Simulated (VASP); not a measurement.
# GdRh (Pm-3m) in VASP: single point with PBEsol+D3(BJ)

Aim: the single point of GdRh with PBEsol+D3(BJ).

Program: VASP 6.6.1. These are calculated values, not measurements. Logs are shortened: lines on timing, memory, paths and dates and some standing lists are left out, and cuts for length are marked.

## 1. The cell of the first run

The structure is cubic, space group Pm-3m (No. 221). The conventional cell has a = 3.435 Å, b = 3.435 Å, c = 3.435 Å, α = 90.00°, β = 90.00°, γ = 90.00°. Gd (site symmetry m-3m) has 8 Rh at 2.97 Å and 6 Gd at 3.44 Å within 3.9 Å. Within 3.9 Å of Rh (site symmetry m-3m) lie 8 Gd at 2.97 Å and 6 Rh at 3.43 to 3.44 Å.

## 2. Single point, PBEsol+D3(BJ), collinear spin, ferromagnetic start

POSCAR reads:

```
GdRh
1.0
    3.4350000000      0.0000000000      0.0000000000
    0.0000000000      3.4350000000      0.0000000000
    0.0000000000      0.0000000000      3.4350000000
Gd Rh
1 1
Direct
    0.0000000000      0.0000000000      0.0000000000
    0.5000000000      0.5000000000      0.5000000000
```

INCAR.step1 reads:

```
SYSTEM = GdRh
PREC = Accurate ; ENCUT = 520
EDIFF = 1E-7 ; ISMEAR = 0
SIGMA = 0.02 ; LREAL = .FALSE.
LASPH = .TRUE. ; NELM = 150
ALGO = Normal ; ISIF = 2
LWAVE = .FALSE. ; LCHARG = .TRUE.
ISPIN = 2 ; MAGMOM = 4.9 0
LMAXMIX = 6 ; GGA = PS
IVDW = 12 ; NBANDS = 28
```

KPOINTS.step1 reads:

```
Automatic mesh
0
Gamma
  4 4 4
  0.5 0.5 0.5
```

INCAR.step2 reads:

```
SYSTEM = GdRh
PREC = Accurate ; ENCUT = 520
EDIFF = 1E-7 ; ISMEAR = -5
SIGMA = 0.02 ; LREAL = .FALSE.
LASPH = .TRUE. ; NELM = 150
ALGO = Normal ; ISIF = 2
LWAVE = .FALSE. ; LCHARG = .FALSE.
ISPIN = 2 ; MAGMOM = 4.9 0
LORBIT = 10 ; LMAXMIX = 6
GGA = PS ; IVDW = 12
NBANDS = 28 ; NEDOS = 2001
ICHARG = 11
```

KPOINTS.step2 reads:

```
regular mesh
0
G
  6 6 6
  0 0 0
```

Potentials or basis: VASP PAW PBE potentials, release 64 (Gd, Rh_pv).

The run is started by

```bash
cat potpaw_PBE.64/Gd/POTCAR potpaw_PBE.64/Rh_pv/POTCAR > POTCAR
cp INCAR.step1 INCAR
cp KPOINTS.step1 KPOINTS
mpirun -np 1 vasp_std > vasp.out
cp INCAR.step2 INCAR
cp KPOINTS.step2 KPOINTS
mpirun -np 1 vasp_std > vasp.out
```

OUTCAR:

```text
SYSTEM = GdRh
   PREC = Accurate
   ENCUT = 520
   EDIFF = 1E-7
   ISMEAR = -5
   LREAL = .FALSE.
   LASPH = .TRUE.
   NELM = 150
   ISIF = 2
   ISPIN = 2
   LORBIT = 10
   GGA = PS
   IVDW = 12
   ICHARG = 11
 IVDW          = 12

 ion  position               nearest neighbor table
   1  0.000  0.000  0.000-   2 2.97   2 2.97   2 2.97   2 2.97   2 2.97   2 2.97   2 2.97   2 2.97

   2  0.500  0.500  0.500-   1 2.97   1 2.97   1 2.97   1 2.97   1 2.97   1 2.97   1 2.97   1 2.97

  LATTYP: Found a simple cubic cell.
 ALAT       =     3.4350000000

  Lattice vectors:

 A1 = (   3.4350000000,   0.0000000000,   0.0000000000)
 A2 = (   0.0000000000,   3.4350000000,   0.0000000000)
 A3 = (   0.0000000000,   0.0000000000,   3.4350000000)

Analysis of symmetry for initial positions (statically):
=====================================================================
 Subroutine PRICEL returns:
 Original cell was already a primitive cell.

 Routine SETGRP: Setting up the symmetry group for a
 simple cubic supercell.

 Subroutine GETGRP returns: Found 48 space group operations
 (whereof 48 operations were pure point group operations)
 out of a pool of 48 trial point group operations.

The static configuration has the point symmetry O_h .

Analysis of symmetry for dynamics (positions and initial velocities):
=====================================================================
 Subroutine PRICEL returns:
 Original cell was already a primitive cell.

 Routine SETGRP: Setting up the symmetry group for a
 simple cubic supercell.

 Subroutine GETGRP returns: Found 48 space group operations
 (whereof 48 operations were pure point group operations)
 out of a pool of 48 trial point group operations.

The dynamic configuration has the point symmetry O_h .

Analysis of structural, dynamic, and magnetic symmetry:
=====================================================================
 Subroutine PRICEL returns:
 Original cell was already a primitive cell.

 Routine SETGRP: Setting up the symmetry group for a
 simple cubic supercell.

 Subroutine GETGRP returns: Found 48 space group operations
 (whereof 48 operations were pure point group operations)
 out of a pool of 48 trial point group operations.
[... 114 lines left out ...]
   EFERMI_NEDOS =   21; number of points for ismear=-14 and -15
   IALGO  =     38    algorithm
   IMIX   =      4    mixing-type and parameters
     AMIX     =   0.40;   BMIX     =  1.00
     AMIX_MAG =   1.60;   BMIX_MAG =  1.00
  volume/ion in A,a.u.               =      20.27       136.76
  Fermi-wavevector in a.u.,A,eV,Ry     =   1.528690  2.888805 31.795358  2.336893
  Thomas-Fermi vector in A             =   2.636414
   LORBIT       =     10    0 simple, 1 ext, 2 COOP (PROOUT), +10 PAW based schemes
   GGA     = PS    functional components
   LHFCALC =     F    Hartree Fock is set to
   AEXX    =    0.0000 exact exchange contribution
   IVDW    =    12    specifies the selected vdW correction
   LEPSILON=     F    determine dielectric tensor
   LRPA    =     F    only Hartree local field effects (RPA)
 spin polarized calculation
 Fermi weights with tetrahedron method with Bloechl corrections
  energy-cutoff  :      520.00
  volume of cell :       40.53
 maximum number of plane-waves:      1108
 NGX is ok and might be reduce to    28

 number of electron      33.0000006 magnetization       6.9998932

 Free energy of the ion-electron system (eV)
  ---------------------------------------------------
  ext. energy  EPLUGINS =         0.00000000
  ---------------------------------------------------
  free energy    TOTEN  =       -21.61937335 eV

  energy without entropy =      -21.61937335  energy(sigma->0) =      -21.61937335

 E-fermi :   6.2525     XC(G=0): -12.1969

 val. band max:        6.2752173497   @ k =   0.5000   0.3333   0.1667
 cond. band min:       6.1107336904   @ k =   0.5000   0.3333   0.3333
 fundamental gap:     -0.1644836593
 Fermi energy:         6.2525456745

 spin component 1

 k-point     1 :       0.0000    0.0000    0.0000
  band No.  band energies     occupation
      1     -39.5402      1.00000
      2     -39.5402      1.00000
      3     -39.5402      1.00000
      4     -38.3774      1.00000
      5     -15.5331      1.00000
      6     -15.5331      1.00000
[... 609 lines left out ...]
     27      15.8300      0.00000
     28      15.8301      0.00000
 Fermi energy:         6.2525456745

 spin component 2

 k-point     1 :       0.0000    0.0000    0.0000
  band No.  band energies     occupation
      1     -39.5959      1.00000
      2     -39.5959      1.00000
      3     -39.5959      1.00000
      4     -35.2869      1.00000
      5     -13.3031      1.00000
      6     -13.3031      1.00000
[... 609 lines left out ...]
     27      16.5624      0.00000
     28      16.5627      0.00000

------------------------ aborting loop because EDIFF is reached ----------------------------------------

 Edisp (eV)   -1.20076

 E8    (eV) :    -0.8629

  FORCE on cell =-STRESS in cart. coord.  units (eV):
  Direction    XX          YY          ZZ          XY          YZ          ZX
  --------------------------------------------------------------------------------------
  -------------------------------------------------------------------------------------
  Total      -1.13601    -1.13601    -1.13601     0.00000    -0.00000     0.00000
  in kB     -44.90673   -44.90673   -44.90673     0.00000    -0.00000     0.00000
  external pressure =      -44.91 kB  Pullay stress =        0.00 kB

 VOLUME and BASIS-vectors are now :
 -----------------------------------------------------------------------------
  energy-cutoff  :      520.00
  volume of cell :       40.53
      direct lattice vectors                 reciprocal lattice vectors
     3.435000000  0.000000000  0.000000000     0.291120815  0.000000000  0.000000000
     0.000000000  3.435000000  0.000000000     0.000000000  0.291120815  0.000000000
     0.000000000  0.000000000  3.435000000     0.000000000  0.000000000  0.291120815

 POSITION                                       TOTAL-FORCE (eV/Angst)
 -----------------------------------------------------------------------------------
      0.00000      0.00000      0.00000         0.000000      0.000000      0.000000
      1.71750      1.71750      1.71750         0.000000      0.000000      0.000000
 -----------------------------------------------------------------------------------
    total drift:                                0.000000      0.000000      0.000000

  FREE ENERGIE OF THE ION-ELECTRON SYSTEM (eV)
  ---------------------------------------------------
  free  energy   TOTEN  =       -22.8201301240 eV

  energy  without entropy=      -22.8201301240  energy(sigma->0) =      -22.82013012

 total charge

# of ion       s       p       d       f       tot
--------------------------------------------------
    1        2.068   5.588   0.579   7.008  15.243
    2        0.420   6.126   7.296   0.000  13.842
--------------------------------------------------
tot          2.488  11.714   7.874   7.008  29.085

 magnetization (x)

# of ion       s       p       d       f       tot
--------------------------------------------------
    1        0.004  -0.062   0.080   6.792   6.814
    2       -0.009   0.012  -0.080   0.000  -0.077
--------------------------------------------------
tot         -0.005  -0.051   0.000   6.792   6.736
```

OUTCAR.step1:

```text
SYSTEM = GdRh
   PREC = Accurate
   ENCUT = 520
   EDIFF = 1E-7
   ISMEAR = 0
   LREAL = .FALSE.
   LASPH = .TRUE.
[... 474 lines left out ...]
      0.00000      0.00000      0.00000         0.000000      0.000000      0.000000
      1.71750      1.71750      1.71750         0.000000      0.000000      0.000000
 -----------------------------------------------------------------------------------
    total drift:                                0.000000      0.000000      0.000000

  FREE ENERGIE OF THE ION-ELECTRON SYSTEM (eV)
  ---------------------------------------------------
  free  energy   TOTEN  =       -23.0615966919 eV

  energy  without entropy=      -23.0615966919  energy(sigma->0) =      -23.06159669
```

OSZICAR.step1:

```text
N       E                     dE             d eps       ncg     rms          rms(c)
DAV:   1     0.226844143496E+03    0.22684E+03   -0.14651E+04   664   0.601E+03
DAV:   2     0.105787448987E+02   -0.21627E+03   -0.19233E+03   640   0.637E+02
[... 17 lines left out ...]
DAV:  20    -0.218608766684E+02    0.89609E-04   -0.21577E-04   808   0.484E-01    0.157E-01
DAV:  21    -0.218608399941E+02    0.36674E-04   -0.11323E-04   656   0.444E-01    0.732E-02
DAV:  22    -0.218608399983E+02   -0.41719E-08   -0.40064E-05   868   0.668E-02    0.741E-02
DAV:  23    -0.218608394291E+02    0.56921E-06   -0.10152E-05   768   0.123E-01    0.470E-02
DAV:  24    -0.218608398327E+02   -0.40362E-06   -0.31772E-06   832   0.200E-02    0.557E-02
DAV:  25    -0.218608399162E+02   -0.83544E-07   -0.83640E-08   292   0.126E-02
   1 F= -.23061597E+02 E0= -.23061597E+02  d E =-.571425E-18  mag=     6.9999
```

Run time: 1.7 min. Hardware: 1 thread of AMD EPYC 7R43 (Zen 3), shared host; peak memory 0.17 GiB.

Results:

```yaml
Net_moment: 7.00 μB per cell
Site_moments: Gd +6.81; Rh -0.08 μB
Valence_electrons_inside_the_program's_atomic_spheres: Gd 15.24; Rh 13.84
Dispersion_energy_per_atom: -0.600 eV
```

Caveat: the k points lie up to 0.46 Å⁻¹ apart; three body term missing; the PAW data sets were made with another functional, which shifts forces and pressure a little; spin-orbit coupling is left out, which moves the levels of the heavy elements; semilocal functionals describe open f shells poorly, which spoils levels, moments and volumes; tetrahedron occupations give inexact forces and stress in metals. The state reached can hang on the start; a lower one may exist.
